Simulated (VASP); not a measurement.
# Pt3Pb (Pm-3m) in VASP: further runs

Pt3Pb is run at these levels: PBEsol+D3(BJ); tasks: single point.

Program: VASP 6.6.1. These are calculated values, not measurements. Logs are shortened: lines on timing, memory, paths and dates and some standing lists are left out, and cuts for length are marked.

## 1. The cell of the first run

Symmetry: Pm-3m, No. 221, cubic system. Conventional cell: a = 4.058 Å, b = 4.058 Å, c = 4.058 Å, α = 90.00°, β = 90.00°, γ = 90.00°. Within 3.8 Å of Pt (site symmetry 4/mmm) lie 8 Pt at 2.87 Å and 4 Pb at 2.87 Å. Within 3.8 Å of Pb (site symmetry m-3m) lie 12 Pt at 2.87 Å.

## 2. Single point, PBEsol+D3(BJ)

File INCAR:

```
SYSTEM = Pt3Pb
ALGO = Normal
EDIFF = 1E-6
ENCUT = 500
GGA = PS
GGA_COMPAT = .FALSE.
ISIF = 2
ISMEAR = -1
IVDW = 12
LASPH = .TRUE.
LCHARG = .FALSE.
LREAL = .FALSE.
LWAVE = .FALSE.
NBANDS = 30
NELM = 120
PREC = Accurate
SIGMA = 0.05
```

File KPOINTS:

```
k-points
0
G
  3 3 3
  0 0 0
```

File POSCAR:

```
Pt3Pb
1.0
    4.0580000000      0.0000000000      0.0000000000
    0.0000000000      4.0580000000      0.0000000000
    0.0000000000      0.0000000000      4.0580000000
Pt Pb
3 1
Direct
    0.0000000000      0.5000000000      0.5000000000
    0.5000000000      0.0000000000      0.5000000000
    0.5000000000      0.5000000000      0.0000000000
    0.0000000000      0.0000000000      0.0000000000
```

Potentials or basis: VASP PAW PBE potentials, release 64 (Pt, Pb_d).

Launch:

```console
> cat potpaw_PBE.64/Pt/POTCAR potpaw_PBE.64/Pb_d/POTCAR > POTCAR
> mpirun -np 1 vasp_std > vasp.out
```

OUTCAR:

```text
SYSTEM = Pt3Pb
   EDIFF = 1E-6
   ENCUT = 500
   GGA = PS
   ISIF = 2
   ISMEAR = -1
   IVDW = 12
   LASPH = .TRUE.
   LREAL = .FALSE.
   NELM = 120
   PREC = Accurate
 IVDW          = 12

 ion  position               nearest neighbor table
   1  0.000  0.500  0.500-   2 2.87   3 2.87   4 2.87   3 2.87   4 2.87   2 2.87   4 2.87   4 2.87
                             2 2.87   3 2.87   3 2.87   2 2.87
   2  0.500  0.000  0.500-   1 2.87   3 2.87   4 2.87   3 2.87   4 2.87   1 2.87   3 2.87   3 2.87
                             1 2.87   4 2.87   4 2.87   1 2.87
   3  0.500  0.500  0.000-   1 2.87   2 2.87   4 2.87   1 2.87   2 2.87   2 2.87   4 2.87   2 2.87
                             1 2.87   4 2.87   1 2.87   4 2.87
   4  0.000  0.000  0.000-   1 2.87   2 2.87   3 2.87   1 2.87   2 2.87   1 2.87   3 2.87   1 2.87
                             2 2.87   3 2.87   2 2.87   3 2.87

  LATTYP: Found a simple cubic cell.
 ALAT       =     4.0580000000

  Lattice vectors:

 A1 = (   4.0580000000,   0.0000000000,   0.0000000000)
 A2 = (   0.0000000000,   4.0580000000,   0.0000000000)
 A3 = (   0.0000000000,   0.0000000000,   4.0580000000)

Analysis of symmetry for initial positions (statically):
=====================================================================
 Subroutine PRICEL returns:
 Original cell was already a primitive cell.

 Routine SETGRP: Setting up the symmetry group for a
 simple cubic supercell.

 Subroutine GETGRP returns: Found 48 space group operations
 (whereof 48 operations were pure point group operations)
 out of a pool of 48 trial point group operations.

The static configuration has the point symmetry O_h .

Analysis of symmetry for dynamics (positions and initial velocities):
=====================================================================
 Subroutine PRICEL returns:
 Original cell was already a primitive cell.

 Routine SETGRP: Setting up the symmetry group for a
 simple cubic supercell.

 Subroutine GETGRP returns: Found 48 space group operations
 (whereof 48 operations were pure point group operations)
 out of a pool of 48 trial point group operations.

The dynamic configuration has the point symmetry O_h .

 Subroutine INISYM returns: Found 48 space group operations
 (whereof 48 operations are pure point group operations),
 and found     1 'primitive' translations

----------------------------------------------------------------------------------------

                                     Primitive cell

  volume of cell :      66.8246

  direct lattice vectors                    reciprocal lattice vectors
     4.058000000  0.000000000  0.000000000     0.246426811  0.000000000  0.000000000
     0.000000000  4.058000000  0.000000000     0.000000000  0.246426811  0.000000000
     0.000000000  0.000000000  4.058000000     0.000000000  0.000000000  0.246426811

  length of vectors
     4.058000000  4.058000000  4.058000000     0.246426811  0.246426811  0.246426811

  position of ions in fractional coordinates (direct lattice)
     0.000000000  0.500000000  0.500000000
     0.500000000  0.000000000  0.500000000
     0.500000000  0.500000000  0.000000000
     0.000000000  0.000000000  0.000000000

  ion indices of the primitive-cell ions
   primitive index   ion index
                 1           1
                 2           2
                 3           3
                 4           4

----------------------------------------------------------------------------------------

 KPOINTS: k-points

Automatic generation of k-mesh.
 Grid dimensions read from file:
 generate k-points for:    3    3    3

 Generating k-lattice:

  Cartesian coordinates                     Fractional coordinates (reciprocal lattice)
     0.082142270  0.000000000  0.000000000     0.333333333  0.000000000  0.000000000
     0.000000000  0.082142270  0.000000000     0.000000000  0.333333333  0.000000000
     0.000000000  0.000000000  0.082142270     0.000000000  0.000000000  0.333333333

  Length of vectors
     0.082142270  0.082142270  0.082142270

  Shift w.r.t. Gamma in fractional coordinates (k-lattice)
     0.000000000  0.000000000  0.000000000

 Subroutine IBZKPT returns following result:
 ===========================================

 Found      4 irreducible k-points:

 Following reciprocal coordinates:
            Coordinates               Weight
  0.000000  0.000000  0.000000      1.000000
  0.333333  0.000000  0.000000      6.000000
  0.333333  0.333333  0.000000     12.000000
  0.333333  0.333333  0.333333      8.000000
   k-points           NKPTS =      4   k-points in BZ     NKDIM =      4   number of bands    NBANDS=     30
   number of dos      NEDOS =    301   number of ions     NIONS =      4
   total plane-waves  NPLWV =  27000
   dimension x,y,z NGX =    30 NGY =   30 NGZ =   30
   dimension x,y,z NGXF=    60 NGYF=   60 NGZF=   60
   ions per type =               3   1
   NGX,Y,Z   is equivalent  to a cutoff of  12.29, 12.29, 12.29 a.u.
   NGXF,Y,Z  is equivalent  to a cutoff of  24.58, 24.58, 24.58 a.u.
 SYSTEM =  Pt3Pb
   PREC   = accura    normal or accurate (medium, high low for compatibility)
   ISTART =      0    job   : 0-new  1-cont  2-samecut
   ICHARG =      2    charge: 1-file 2-atom 10-const
   ISPIN  =      1    spin polarized calculation?
   LNONCOLLINEAR =      F non collinear calculations
   LSORBIT =      F    spin-orbit coupling
   LASPH  =      T    aspherical Exc in radial PAW
   ENCUT  =  500.0 eV  36.75 Ry    6.06 a.u.   7.40  7.40  7.40*2*pi/ulx,y,z
   NELM   =    120;   NELMIN=  2; NELMDL= -5     # of ELM steps
   EDIFF  = 0.1E-05   stopping-criterion for ELM
   LREAL  =      F    real-space projection
   EDIFFG = 0.1E-04   stopping-criterion for IOM
   NSW    =      0    number of steps for IOM
   IBRION =     -1    ionic relax: 0-MD 1-quasi-New 2-CG
   NFREE  =      0    steps in history (QN), initial steepest desc. (CG)
   ISIF   =      2    stress and relaxation
   ISYM   =      2    0-nonsym 1-usesym 2-fastsym
   POTIM  = 0.5000    time-step for ionic-motion
   TEBEG  =    0.0;   TEEND  =   0.0 temperature during run
   PSTRESS=    0.0 pullay stress
   NELECT =      44.0000    total number of electrons
   NUPDOWN=      -1.0000    fix difference up-down
   EMIN   =  10.00;   EMAX   =-10.00  energy-range for DOS
   EFERMI =   0.00;   METHOD = LEGACY
   ISMEAR =    -1;   SIGMA  =   0.05  broadening in eV -4-tet -1-fermi 0-gaus
   EFERMI_NEDOS =   21; number of points for ismear=-14 and -15
   IALGO  =     38    algorithm
   IMIX   =      4    mixing-type and parameters
     AMIX     =   0.40;   BMIX     =  1.00
     AMIX_MAG =   1.60;   BMIX_MAG =  1.00
  volume/ion in A,a.u.               =      16.71       112.74
  Fermi-wavevector in a.u.,A,eV,Ry     =   1.424231  2.691406 27.598508  2.028433
  Thomas-Fermi vector in A             =   2.544744
   LORBIT       =      0    0 simple, 1 ext, 2 COOP (PROOUT), +10 PAW based schemes
   GGA     = PS    functional components
   LHFCALC =     F    Hartree Fock is set to
   AEXX    =    0.0000 exact exchange contribution
   IVDW    =    12    specifies the selected vdW correction
   LEPSILON=     F    determine dielectric tensor
   LRPA    =     F    only Hartree local field effects (RPA)
 non-spin polarized calculation
  energy-cutoff  :      500.00
  volume of cell :       66.82
 maximum number of plane-waves:      1743
 NGX is ok and might be reduce to    30
   NGX = 15   NGY = 15   NGZ = 15

 number of electron      43.9999997 magnetization

 Free energy of the ion-electron system (eV)
  ---------------------------------------------------
  ext. energy  EPLUGINS =         0.00000000
  ---------------------------------------------------
  free energy    TOTEN  =       -25.03413222 eV

  energy without entropy =      -25.01550570  energy(sigma->0) =      -25.02481896

 E-fermi :  11.3368     XC(G=0): -13.1367

 val. band max:       11.2758757371   @ k =   0.3333   0.0000   0.0000
 cond. band min:      11.6516940370   @ k =   0.3333   0.3333   0.3333
 fundamental gap:      0.3758182998
 Fermi energy:        11.3367893780

 k-point     1 :       0.0000    0.0000    0.0000
  band No.  band energies     occupation
      1      -6.0524      2.00000
      2      -6.0524      2.00000
      3      -5.9930      2.00000
      4      -5.9930      2.00000
      5      -5.9930      2.00000
      6      -1.2647      2.00000
[... 22 lines left out ...]
     29      19.0075      0.00000
     30      19.0075      0.00000

 k-point     2 :       0.3333    0.0000    0.0000
  band No.  band energies     occupation
      1      -6.0159      2.00000
      2      -5.9851      2.00000
      3      -5.9618      2.00000
      4      -5.9609      2.00000
      5      -5.9609      2.00000
      6      -0.1845      2.00000
[... 22 lines left out ...]
     29      19.1770      0.00000
     30      19.1955      0.00000

 k-point     3 :       0.3333    0.3333    0.0000
  band No.  band energies     occupation
      1      -6.0053      2.00000
      2      -5.9695      2.00000
      3      -5.9603      2.00000
      4      -5.9570      2.00000
      5      -5.9029      2.00000
      6       0.6334      2.00000
[... 22 lines left out ...]
     29      20.1511      0.00000
     30      20.2642      0.00000

 k-point     4 :       0.3333    0.3333    0.3333
  band No.  band energies     occupation
      1      -6.0078      2.00000
      2      -6.0078      2.00000
      3      -6.0022      2.00000
      4      -5.9034      2.00000
      5      -5.9034      2.00000
      6       0.9214      2.00000
[... 22 lines left out ...]
     29      22.4607      0.00000
     30      22.4627      0.00000

------------------------ aborting loop because EDIFF is reached ----------------------------------------

 Edisp (eV)   -2.83509

 E8    (eV) :    -1.9760

  FORCE on cell =-STRESS in cart. coord.  units (eV):
  Direction    XX          YY          ZZ          XY          YZ          ZX
  --------------------------------------------------------------------------------------
  -------------------------------------------------------------------------------------
  Total      -1.75650    -1.75650    -1.75650    -0.00000    -0.00000     0.00000
  in kB     -42.11372   -42.11372   -42.11372    -0.00000    -0.00000     0.00000
  external pressure =      -42.11 kB  Pullay stress =        0.00 kB

 VOLUME and BASIS-vectors are now :
 -----------------------------------------------------------------------------
  energy-cutoff  :      500.00
  volume of cell :       66.82
      direct lattice vectors                 reciprocal lattice vectors
     4.058000000  0.000000000  0.000000000     0.246426811  0.000000000  0.000000000
     0.000000000  4.058000000  0.000000000     0.000000000  0.246426811  0.000000000
     0.000000000  0.000000000  4.058000000     0.000000000  0.000000000  0.246426811

 POSITION                                       TOTAL-FORCE (eV/Angst)
 -----------------------------------------------------------------------------------
      0.00000      2.02900      2.02900         0.000000      0.000000      0.000000
      2.02900      0.00000      2.02900         0.000000      0.000000      0.000000
      2.02900      2.02900      0.00000         0.000000      0.000000      0.000000
      0.00000      0.00000      0.00000         0.000000      0.000000      0.000000
 -----------------------------------------------------------------------------------
    total drift:                                0.000000      0.000000     -0.000000

  FREE ENERGIE OF THE ION-ELECTRON SYSTEM (eV)
  ---------------------------------------------------
  free  energy   TOTEN  =       -27.8692253890 eV

  energy  without entropy=      -27.8505988638  energy(sigma->0) =      -27.85991213
```

It took 5.2 s on 1 thread of Intel Xeon 6975P-C (Granite Rapids), shared host; peak memory 0.17 GiB.

What came out:

```yaml
Free_energy: -27.8692 eV
Pressure: -4.2 GPa
Band_gap_on_the_k_mesh: zero (filled and empty bands overlap)
Dispersion_energy_per_atom: -0.709 eV
```

Levels at points of the mesh, in eV from the Fermi level:
```tsv
k point	band 18	band 19	band 20	band 21	band 22	band 23	band 24	band 25	band 26	band 27
(0.00, 0.00, 0.00)	-1.18	-1.18	-1.18	-0.58	-0.06	-0.06	-0.06	1.43	5.95	5.95
```

Caveat: the k points lie up to 0.52 Å⁻¹ apart; three body term missing; the PAW data sets were made with another functional, which shifts forces and pressure a little; spin-orbit coupling is left out, which moves the levels of the heavy elements.

## 3. Single point, PBEsol+D3(BJ), non-collinear spin, zero start, spin-orbit coupling

File INCAR:

```
SYSTEM = Pt3Pb
PREC     = Accurate       ! precision mode
ENCUT    = 500            ! plane-wave cutoff, eV
EDIFF    = 1E-6           ! SCF threshold, eV
ISMEAR   = -1             ! smearing method
SIGMA    = 0.05           ! smearing width, eV
LREAL    = .FALSE.        ! projectors in reciprocal space
LASPH    = .TRUE.         ! aspherical terms in the spheres
NELM     = 200            ! most SCF steps
ALGO     = Normal         ! electronic algorithm
ISIF     = 2              ! what is computed and relaxed
LWAVE    = .FALSE.        ! write WAVECAR
LCHARG   = .FALSE.        ! write CHGCAR
MAGMOM   = 0 0 0 0 0 0 0 0 0 0 0 0 ! initial moments
LORBIT   = 11             ! projections on sites
LSORBIT  = .TRUE.         ! spin-orbit coupling
GGA_COMPAT= .FALSE.      
LORBMOM  = .TRUE.       
LMAXMIX  = 4              ! l up to which the mixer works
GGA      = PS             ! functional
IVDW     = 12             ! dispersion correction
NBANDS   = 58             ! bands
```

File KPOINTS:

```
regular mesh
0
G
  3 3 3
  0 0 0
```

POSCAR is that of step 2.

Potentials or basis: VASP PAW PBE potentials, release 64 (Pt, Pb_d).

Launch:

```console
> cat potpaw_PBE.64/Pt/POTCAR potpaw_PBE.64/Pb_d/POTCAR > POTCAR
> mpirun -np 1 vasp_ncl > vasp.out
```

OUTCAR:

```text
SYSTEM = Pt3Pb
   PREC = Accurate
   ENCUT = 500
   EDIFF = 1E-6
   ISMEAR = -1
   LREAL = .FALSE.
   LASPH = .TRUE.
   NELM = 200
   ISIF = 2
   LORBIT = 11
   LSORBIT = .TRUE.
   GGA = PS
   IVDW = 12
 IVDW          = 12

 ion  position               nearest neighbor table
   1  0.000  0.500  0.500-   2 2.87   3 2.87   4 2.87   3 2.87   4 2.87   2 2.87   4 2.87   4 2.87
                             2 2.87   3 2.87   3 2.87   2 2.87
   2  0.500  0.000  0.500-   1 2.87   3 2.87   4 2.87   3 2.87   4 2.87   1 2.87   3 2.87   3 2.87
                             1 2.87   4 2.87   4 2.87   1 2.87
   3  0.500  0.500  0.000-   1 2.87   2 2.87   4 2.87   1 2.87   2 2.87   2 2.87   4 2.87   2 2.87
                             1 2.87   4 2.87   1 2.87   4 2.87
   4  0.000  0.000  0.000-   1 2.87   2 2.87   3 2.87   1 2.87   2 2.87   1 2.87   3 2.87   1 2.87
                             2 2.87   3 2.87   2 2.87   3 2.87

  LATTYP: Found a simple cubic cell.
 ALAT       =     4.0580000000

  Lattice vectors:

[... 573 lines left out ...]
     0.0000000     0.0000000     0.0000000     0.0000000     0.0000000     0.0000000     0.0000000

 total charge

# of ion       s       p       d       tot
------------------------------------------
    1        0.585   0.521   8.157   9.263
    2        0.585   0.521   8.157   9.263
    3        0.585   0.521   8.157   9.263
    4        1.198   0.961   9.924  12.083
--------------------------------------------------
tot          2.953   2.525  34.394  39.872

 magnetization (x)

# of ion       s       p       d       tot
------------------------------------------
    1        0.000  -0.000  -0.000   0.000
    2        0.000  -0.000   0.000   0.000
    3       -0.000   0.000   0.000  -0.000
    4        0.000   0.000   0.000   0.000
--------------------------------------------------
tot          0.000  -0.000   0.000   0.000

 magnetization (y)

# of ion       s       p       d       tot
------------------------------------------
    1        0.000   0.000  -0.000   0.000
    2       -0.000  -0.000  -0.000  -0.000
    3       -0.000   0.000   0.000   0.000
    4        0.000   0.000   0.000   0.000
--------------------------------------------------
tot         -0.000   0.000  -0.000   0.000

 magnetization (z)

# of ion       s       p       d       tot
------------------------------------------
    1        0.000   0.000   0.000   0.000
    2       -0.000  -0.000  -0.000  -0.000
    3       -0.000  -0.000  -0.000  -0.000
    4        0.000   0.000  -0.000  -0.000
--------------------------------------------------
tot         -0.000  -0.000   0.000  -0.000
```

OSZICAR:

```text
N       E                     dE             d eps       ncg     rms          rms(c)
DAV:   1     0.469201421075E+03    0.46920E+03   -0.19998E+04   472   0.169E+03
DAV:   2     0.302598574151E+02   -0.43894E+03   -0.41644E+03   490   0.460E+02
DAV:   3    -0.241456672652E+02   -0.54406E+02   -0.49834E+02   490   0.163E+02
DAV:   4    -0.273985499616E+02   -0.32529E+01   -0.31736E+01   566   0.393E+01
DAV:   5    -0.275375091713E+02   -0.13896E+00   -0.13884E+00   664   0.879E+00    0.198E+01
DAV:   6    -0.266309677466E+02    0.90654E+00   -0.23441E+00   526   0.106E+01    0.105E+01
DAV:   7    -0.265300016505E+02    0.10097E+00   -0.16638E-01   648   0.460E+00    0.454E+00
DAV:   8    -0.265183416428E+02    0.11660E-01   -0.20273E-02   676   0.115E+00    0.168E+00
DAV:   9    -0.265172990275E+02    0.10426E-02   -0.10208E-03   622   0.345E-01    0.175E-01
DAV:  10    -0.265168769177E+02    0.42211E-03   -0.16794E-03   638   0.569E-01    0.241E-02
DAV:  11    -0.265168806973E+02   -0.37796E-05   -0.74131E-05   648   0.919E-02    0.126E-02
DAV:  12    -0.265168811520E+02   -0.45475E-06   -0.25926E-06   462   0.176E-02
   1 F= -.29351974E+02 E0= -.29347296E+02  d E =-.935664E-02  mag=    -0.0000    -0.0000    -0.0000
```

Run time: 21 s. Hardware: 1 thread of Intel Xeon 6975P-C (Granite Rapids), shared host; peak memory 0.29 GiB.

Results:

```
Free energy                                           : -29.3520 eV
Pressure                                              : -4.6 GPa
Net moment                                            : 0.00 μB per cell
Valence electrons inside the program's atomic spheres : Pt 9.26; Pb 12.08
Dispersion energy per atom                            : -0.709 eV
```

Moments on the atoms (μB; x, y, z):
```
Pt  0.00 0.00 0.00
Pt  0.00 0.00 0.00
Pt  0.00 0.00 0.00
Pb  0.00 0.00 0.00
```

Caveat: the k points lie up to 0.52 Å⁻¹ apart; three body term missing; the PAW data sets were made with another functional, which shifts forces and pressure a little.

The gap in the log of VASP goes by the Fermi energy; the results here count the filled bands.